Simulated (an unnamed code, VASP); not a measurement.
# Cross-check of TlBr between VASP and the unnamed code

One calculation is typed for both programs; each brings its own data sets and cutoff. How far apart do they land? The cell comes out of the VASP series on this material, whose earlier steps may have relaxed, scaled or displaced it; both programs get it as it stands.

Calculated with the unnamed code; plane waves, with VASP 6.6.1 beside it; relaxation of cell and atoms at LDA.

**1. Starting point**

It takes space group Pm-3m (No. 221, cubic). The conventional cell has a = 3.843 Å, b = 3.843 Å, c = 3.843 Å, α = 90.00°, β = 90.00°, γ = 90.00°. Nearest to Tl lie 8 Br at 3.33 Å. Br has 8 Tl at 3.33 Å nearest. Farther neighbours and most contacts between anions are not listed.

Coordinates:

```xyz
2
Lattice="3.8433 0.0000 0.0000 0.0000 3.8433 0.0000 0.0000 0.0000 3.8433" Properties=species:S:1:pos:R:3 pbc="T T T"
Tl    0.0000    0.0000    0.0000
Br    1.9217    1.9217    1.9217
```

**2. VASP: relaxation of cell and atoms, LDA**

The relaxed volume is the usual yardstick between codes: its relative difference is about their pressure difference at one cell divided by the bulk modulus.

Lines of VASP's logs that name or quote its potential files are left out.

The input, INCAR:

```
SYSTEM = TlBr
PREC = Accurate
ENCUT = 450
EDIFF = 1E-06
NELM = 100
ISMEAR = 0
SIGMA = 0.03
LREAL = .FALSE.
ALGO = Normal
GGA = CA
NBANDS = 16
LORBIT = 11
LWAVE = .FALSE.
LCHARG = .FALSE.
KPAR = 4
IBRION = 2
NSW = 50
ISIF = 3
EDIFFG = -0.006
```

The input, POSCAR:

```
TlBr
1.0
    3.8433111417      0.0000000000      0.0000000000
    0.0000000000      3.8433111417      0.0000000000
    0.0000000000      0.0000000000      3.8433111417
Tl Br
1 1
Direct
    0.0000000000      0.0000000000      0.0000000000
    0.5000000000      0.5000000000      0.5000000000
```

The input, KPOINTS:

```
Automatic mesh
0
Gamma
6 6 6
0 0 0
```

Potentials, in the order of the species: Tl_d and Br (LDA family, release 64).

The run is started by

```sh
> mpirun -np 4 vasp_std
```

Numbers of over 12 decimals in the logs are rounded to 6 here.

The program printed:

```text
[banner, memory and clock lines left out]
running    4 mpi-ranks, on    1 nodes
 distrk:  each k-point on    1 cores,    4 groups
 distr:  one band on    1 cores,    1 groups

 POSCAR found type information on POSCAR TlBr
 POSCAR found :  2 types and       2 ions
 LDA part: xc-table for (Slater(with rela. corr.)+CA(PZ))
 , standard interpolation
 POSCAR, INCAR and KPOINTS ok, starting setup
 FFT: planning ... GRIDC
 FFT: planning ... GRID_SOFT
 FFT: planning ... GRID
 WAVECAR not read
 entering main loop
       N       E                     dE             d eps       ncg     rms          rms(c)
DAV:   1     0.849206926347E+02    0.84921E+02   -0.91779E+03   680   0.970E+02
DAV:   2    -0.421416597404E+01   -0.89135E+02   -0.86824E+02   880   0.215E+02
DAV:   3    -0.673237745960E+01   -0.25182E+01   -0.25157E+01   752   0.334E+01
DAV:   4    -0.674530112000E+01   -0.12924E-01   -0.12923E-01   864   0.281E+00
DAV:   5    -0.674544319456E+01   -0.14207E-03   -0.14207E-03   800   0.267E-01    0.353E+00
DAV:   6    -0.657619521761E+01    0.16925E+00   -0.27513E-01   696   0.295E+00    0.218E+00
DAV:   7    -0.655780952357E+01    0.18386E-01   -0.75378E-02   728   0.135E+00    0.102E+00
DAV:   8    -0.655599603564E+01    0.18135E-02   -0.10374E-02   712   0.657E-01    0.154E-01
DAV:   9    -0.655578150692E+01    0.21453E-03   -0.78778E-04   784   0.171E-01    0.519E-02
DAV:  10    -0.655579792261E+01   -0.16416E-04   -0.78316E-05   712   0.503E-02    0.929E-03
DAV:  11    -0.655579719243E+01    0.73018E-06   -0.72306E-06   776   0.182E-02
   1 F= -.65557972E+01 E0= -.65557972E+01  d E =-.655580E+01
 curvature:   0.00 expect dE= 0.000E+00 dE for cont linesearch  0.000E+00
 trial: gam= 0.00000 g(F)=  0.000E+00 g(S)=  0.111E-05 ort = 0.000E+00 (trialstep = 0.100E+01)
 search vector abs. value=  0.111E-05
 reached required accuracy - stopping structural energy minimisation
```

OUTCAR, selected parts (step 2):

```text
ion  position               nearest neighbor table
   1  0.000  0.000  0.000-   2 3.33   2 3.33   2 3.33   2 3.33   2 3.33   2 3.33   2 3.33   2 3.33

  LATTYP: Found a simple cubic cell.
 ALAT       =     3.8433111417

 Subroutine GETGRP returns: Found 48 space group operations
 (whereof 48 operations were pure point group operations)

The static configuration has the point symmetry O_h .

 Found     20 irreducible k-points:

   k-points           NKPTS =     20   k-points in BZ     NKDIM =     20   number of bands    NBANDS=     16

   dimension x,y,z NGX =    28 NGY =   28 NGZ =   28
   dimension x,y,z NGXF=    56 NGYF=   56 NGZF=   56

   ENCUT  =  450.0 eV  33.07 Ry    5.75 a.u.   6.65  6.65  6.65*2*pi/ulx,y,z

   NELECT =      20.0000    total number of electrons

 k-points in reciprocal lattice and weights: Automatic mesh
   0.00000000  0.00000000  0.00000000       0.005
   0.16666667  0.00000000  0.00000000       0.028
   0.33333333  0.00000000  0.00000000       0.028
   0.50000000  0.00000000  0.00000000       0.014
   0.16666667  0.16666667  0.00000000       0.056
   0.33333333  0.16666667  0.00000000       0.111
   0.50000000  0.16666667  0.00000000       0.056
   0.33333333  0.33333333  0.00000000       0.056
   0.50000000  0.33333333  0.00000000       0.056
[...]
0.50000000  0.50000000  0.33333333       0.028
   0.50000000  0.50000000  0.50000000       0.005

 average (electrostatic) potential at core
       1 -84.9842       2 -67.3147

 E-fermi :   3.5993

 k-point     1 :       0.0000    0.0000    0.0000
  band No.  band energies     occupation
    ...
      6      -6.6776      2.00000
      7      -1.6098      2.00000
      8       1.6366      2.00000
      9       1.6366      2.00000
     10       1.6366      2.00000
     11       9.9748      0.00000
     12       9.9748      0.00000
     13      10.8755      0.00000
     14      10.8755      0.00000
     15      10.8755      0.00000
    ...

 k-point     2 :       0.1667    0.0000    0.0000
  band No.  band energies     occupation
    ...
      6      -6.6756      2.00000
      7      -1.9655      2.00000
      8       1.7841      2.00000
      9       1.7841      2.00000
     10       1.8782      2.00000
     11       8.5866      0.00000
     12      10.1354      0.00000
     13      10.3793      0.00000
     14      10.3793      0.00000
     15      11.7443      0.00000
    ...

 k-point     3 :       0.3333    0.0000    0.0000
  band No.  band energies     occupation
    ...
      6      -6.6715      2.00000
      7      -2.6062      2.00000
      8       2.1080      2.00000
      9       2.1080      2.00000
     10       2.6070      2.00000
     11       6.2630      0.00000
     12       9.4341      0.00000
     13       9.4341      0.00000
     14      10.5570      0.00000
     15      14.2979      0.00000
    ...

  Total        0.0039231      0.0039231      0.0039231      0.0000000      0.0000000     -0.0000000
  in kB        0.1107186      0.1107186      0.1107186      0.0000000      0.0000000     -0.0000000
  external PRESSURE =       0.1107186 kB  Pullay stress =       0.0000000 kB

  energy-cutoff  :      450.00
  volume of cell :       56.77
      direct lattice vectors                 reciprocal lattice vectors
     3.843311142  0.000000000  0.000000000     0.260192309  0.000000000  0.000000000
     0.000000000  3.843311142  0.000000000     0.000000000  0.260192309  0.000000000
     0.000000000  0.000000000  3.843311142     0.000000000  0.000000000  0.260192309

 POSITION                                       TOTAL-FORCE (eV/Angst)
 -----------------------------------------------------------------------------------
      0.00000      0.00000      0.00000         0.000000      0.000000      0.000000
      1.92166      1.92166      1.92166         0.000000      0.000000      0.000000
 -----------------------------------------------------------------------------------
    total drift:                               -0.000000      0.000000      0.000000

  FREE ENERGIE OF THE ION-ELECTRON SYSTEM (eV)
  ---------------------------------------------------
  free  energy   TOTEN  =        -6.5557971924 eV

  energy  without entropy=       -6.5557971924  energy(sigma->0) =       -6.55579719

 reached required accuracy - stopping structural energy minimisation

 total charge
# of ion       s       p       d       tot
------------------------------------------
    1        1.302   0.167   9.658  11.127
    2        1.619   3.210   0.011   4.840
--------------------------------------------------
tot          2.921   3.377   9.669  15.967

[... 3 further parts left out ...]
```

**3. The unnamed code: relaxation of cell and atoms, LDA**

The unnamed code runs on its default PAW (the set named soft_2) files.

The same cell, functional (in two slightly different forms), mesh and smearing now go to the unnamed code, which takes its cutoff from its data sets.

The input, input.yaml:

```yaml
crystal:
  lattice:
    - [3.8433111417, 0.0, 0.0]
    - [0.0, 3.8433111417, 0.0]
    - [0.0, 0.0, 3.8433111417]
  atoms:
    - { symbol: Tl, position: [0.0, 0.0, 0.0] }
    - { symbol: Br, position: [0.5, 0.5, 0.5] }
hamiltonian:
  xc: lda
  pseudopotentials: { kind: paw }
kpoints:
  mp_grid: { grid: [6, 6, 6] }
scf:
  occupations: { method: gaussian, width: 0.03 }
relax:
  f_tol: 0.01
  max_steps: 60
  cell: { stress_tol: 0.05 }
output:
  forces: true
  stress: true
```

The run is started by

```sh
> dft run input.yaml --threads 4 --pin off --max-ram 9216MiB --backend cpu --events-out ev --progress --plain --runs-dir out
```

The program printed:

```text
Engine: dft, aarch64-unknown-linux-gnu
Pseudopotentials: kind: paw
Pseudopotential: Tl, paw, valence charge 13, recommended cutoff 420 eV (normal), Tl.paw
Pseudopotential: Br, paw, valence charge 7, recommended cutoff 420 eV (normal), Br.paw
Functional definition: SPW92
  exchange = slater_x
  correlation = pw_c
Crystal: 2 atoms, lattice volume = 56.770 Å³
Basis set: ecut = 420 eV, 1141 PW (Γ)
Bands: 14, of which v1, the nominal top of the filled ones, is band 10 counted from 1 (9 counted from 0)
Symmetry: 48 space group operations
Space group: Pm-3m (ITA 221), of the structure as read, at distance tolerance 3.8e-5 Å
k-points: 20 of 216
Non-local potential: Tl, projectors of the file, l = 0: 2, l = 1: 2, l = 2: 2, l = 3: 1
Non-local potential: Br, projectors of the file, l = 0: 2, l = 1: 2, l = 2: 2
PAW form: soft (Blöchl's): semilocal exchange-correlation on the pseudo side does not see the compensation charge
PAW frozen core: Tl, regenerated for the run's functional, and the local potential with it (the file was generated under x = pbe(κ = 0.804, μ = 0.219515), c = pbe(β = 0.066725))
PAW frozen core: Br, regenerated for the run's functional, and the local potential with it (the file was generated under x = pbe(κ = 0.804, μ = 0.219515), c = pbe(β = 0.066725))
PAW one-centre angular grid: Tl, 590 points (default); XC on 64 Gauss nodes
PAW one-centre angular grid: Br, 110 points (default); XC on 64 Gauss nodes
Initial density: superposition of atomic densities (neutral atoms: chi_scale 0, normalization atom), corrected by the library's trained network
Initial wavefunctions: pseudopotential atomic-orbital guess
Functional: x = slater, c = lda
SCF iter   1: F=—  HF=-13841.930939 eV  |F-HF|=—  |Δ(HF+E_count)|=         —  Δρ=4.64e-3  dr2=1.18e-2  ethr=1.77e-3  ⟨swp⟩=6.4  Hψ=1620  notcnv=0
preconditioner: auto → none  [insulator: Δε(μ)=1.325 eV  Ē_g=13.128 eV  σ=0.030 eV  W_gap=1.00  n_scr=6 (ndim 8)  ℏωp=22.0 eV  f_vac=0.000  D(μ)=0.00/eV (n_scr^D=0)  ε∞_Penn≈3.8]
SCF iter   2: F=—  HF=-13841.925434 eV  |F-HF|=—  |Δ(HF+E_count)|=   5.50e-3  Δρ=1.79e-3  dr2=9.54e-4  ethr=5.90e-5  ⟨swp⟩=2.0  Hψ=716  notcnv=0
SCF iter   3: F=—  HF=-13841.925156 eV  |F-HF|=—  |Δ(HF+E_count)|=   2.78e-4  Δρ=5.49e-4  dr2=1.11e-4  ethr=4.77e-6  ⟨swp⟩=2.0  Hψ=480  notcnv=0
SCF iter   4: F=—  HF=-13841.925133 eV  |F-HF|=—  |Δ(HF+E_count)|=   2.29e-5  Δρ=8.29e-5  dr2=6.53e-6  ethr=5.57e-7  ⟨swp⟩=1.8  Hψ=312  notcnv=0
SCF iter   5: F=—  HF=-13841.925133 eV  |F-HF|=—  |Δ(HF+E_count)|=   1.79e-9  Δρ=2.72e-5  dr2=2.24e-7  ethr=3.27e-8  ⟨swp⟩=2.2  Hψ=477  notcnv=0
SCF iter   6: F=-13841.925133 eV  HF=-13841.925133 eV  |F-HF|=1.35e-8  |Δ(HF+E_count)|=   4.24e-8  Δρ=5.49e-6  dr2=1.69e-8  ethr=5.00e-10  ⟨swp⟩=5.0  Hψ=1081  notcnv=0
SCF 1 converged in 6 iterations: F = -13841.925133 eV  dr2 = 1.69e-8
  greatest PAW one-centre occupation: 0.966 electrons in one spin orbital (limit 2), on the Tl atom at site 0 (counted from 0), in its partial waves of l = 2
relax step   1: F+E_penalty+E_count = -13841.92513301 eV  Δ(F+E_penalty+E_count) = +0.000e0 eV  max|allowed force component| = 1.972e-30 eV/Å  Δτ_max = 0.0000 Å  P = -0.081 GPa  Ω = 56.770 Å³  (6 SCF iters, dr2 threshold 1.00e-7 eV, accepted)
[...]
relax step   2: F+E_penalty+E_count = -13841.92518680 eV  Δ(F+E_penalty+E_count) = -5.379e-5 eV  max|allowed force component| = 1.183e-30 eV/Å  Δτ_max = 0.0000 Å  P = -0.017 GPa  Ω = 56.660 Å³  energy of the carried Pulay correction = +2.054e-5 eV  (4 SCF iters, dr2 threshold 1.64e-8 eV, accepted)
[...]
relax step   3: F+E_penalty+E_count = -13841.92517195 eV  Δ(F+E_penalty+E_count) = +1.486e-5 eV  max|allowed force component| = 1.446e-30 eV/Å  Δτ_max = 0.0000 Å  P = -0.016 GPa  Ω = 56.660 Å³  stress off target by 1.65e-2 GPa  SCF on the basis re-selected at this cell (its energy is not comparable with the rows above)  (4 SCF iters)
basis re-selected at this cell: Δ(F+E_penalty+E_count) = +1.486e-5 eV, ΔP = +0.000 GPa vs the last step (what re-selecting the basis moved, of the pressure what is left beyond the Pulay correction that the steps carried, after the strain that the cell walked since its last selection, with what the two solves' SCF thresholds leave and, on support functions, any second-order correction that the steps lacked; it is no m [...]
SCF converged after 4 iterations
Free energy (F): -13841.925172 eV
Harris-Foulkes:  -13841.925172 eV  (|F-HF|=9.09e-12)
Internal energy: -13841.925172 eV  (E = F + TS)
E sigma→0 (E₀):  -13841.925172 eV
Fermi energy:    7.030071 eV
--- Per-component energies (eV) ---
  E_band       = -24.545777
  E_kinetic    = 465.972625
  E_local      = -1150.339051  (includes V_loc(G=0)·N_el)
  E_nonlocal   = 393.858283
  E_hartree    = 399.131592
  E_xc         = -490.798487
  E_vxc        = -248.549693  (∫ρ·V_xc dr)
  E_paw        = -12026.759080  (= ΣΔE_a)
  E_vpaw       = -283.751293  (= ΣTr[D̂ρ^β])
  E_aug_tail   = 0.000032  (compensation charges beyond the density's cutoff)
  E_ewald      = -1433.056036
  E_core_change = 0.064950  (= ΣΔE_core)
  E_smearing   = -0.000000  (= −TS)
  E_closure    = 0.000000  (closes the sum)
  Σ components = -13841.925172   (vs F -13841.925172, Δ=0.00e0)
--- Forces (eV/Å), atoms counted from 1 ---
  atom   1  Tl    -0.00000000    -0.00000000    -0.00000000
  atom   2  Br    -0.00000000     0.00000000    -0.00000000
  max |Σ_I F_I| component: 2.24e-30 eV/Å
--- Stress (GPa, compression-positive) ---
       -0.016473       0.000000      -0.000000
        0.000000      -0.016473      -0.000000
       -0.000000      -0.000000      -0.016473
  P = ⅓ Tr σ = -0.0165 GPa (-0.165 kbar)
--- Relaxed structure (2 steps of the walk, 2 accepted, 1 SCFs on fresh bases) ---
  F+E_penalty+E_count = -13841.92517195 eV   max|allowed force component| = 1.446e-30 eV/Å   (the final SCF, on the basis selected at the relaxed cell)
  cell:  # Å, volume = 56.6604 Å³
    - [3.840843, 0, 0]
    - [0, 3.840843, 0.0]
    - [0, 0.0, 3.840843]
  atoms:
    - { symbol: Tl, position: [0, 0, 0.0] }
    - { symbol: Br, position: [0.5, 0.5, 0.5] }
```

It took 0.96 s on 4 threads of Arm Neoverse V1, shared host; peak memory 0.3 GiB; 2.9 s of CPU time.

**4. Comparison**

Known differences besides the PAW data sets themselves: the two LDA forms differ slightly; both relaxations stop at a tolerance, which leaves soft axes loose, and VASP keeps its plane-wave basis; the cutoff is 420 eV in the unnamed code and 450 eV in VASP; the unnamed code makes its cores anew for this functional, VASP keeps those of its LDA data sets; the unnamed code adds a Pulay correction to the stress that steers its cell, VASP none. Total energies have different zeros and are not compared.

The two programs side by side:

| quantity | unnamed code | VASP | difference |
| --- | --- | --- | --- |
| volume (Å³) | 56.66 | 56.77 | -0.19 % |
| edge a after relaxation, in the typed setting (Å) | 3.841 | 3.843 | -0.07 % |

The walks stopped with -0.02 GPa left in the unnamed code and 0.01 GPa in VASP; each walk ends within a tolerance, so the volume difference is uncertain by about these residues over the bulk modulus, most in soft cells.

**5. What came out**

```
difference in volume (relaxation of cell and atoms, LDA) : -0.19 %
```

The difference in volume is -0.19 % (relaxation of cell and atoms, LDA), within the 1.2 % picked in this series as the mark of a large difference, as far as the stopping tolerances let one tell. How closely two codes agree says nothing of how well the functional describes the real material.

[Lines on the potential files, build, host, timing and source positions are cut from VASP's logs without a mark.]

[Logs are printed without paths, hosts, clocks, repeated set-up lines and the standing remarks that a program may print on its own settings, such as how far it seeks lower states.]

[Hosts, paths, dates, database ids (printed as entryN), source tags and the programs' standing remarks are cut or masked in the printed files.]
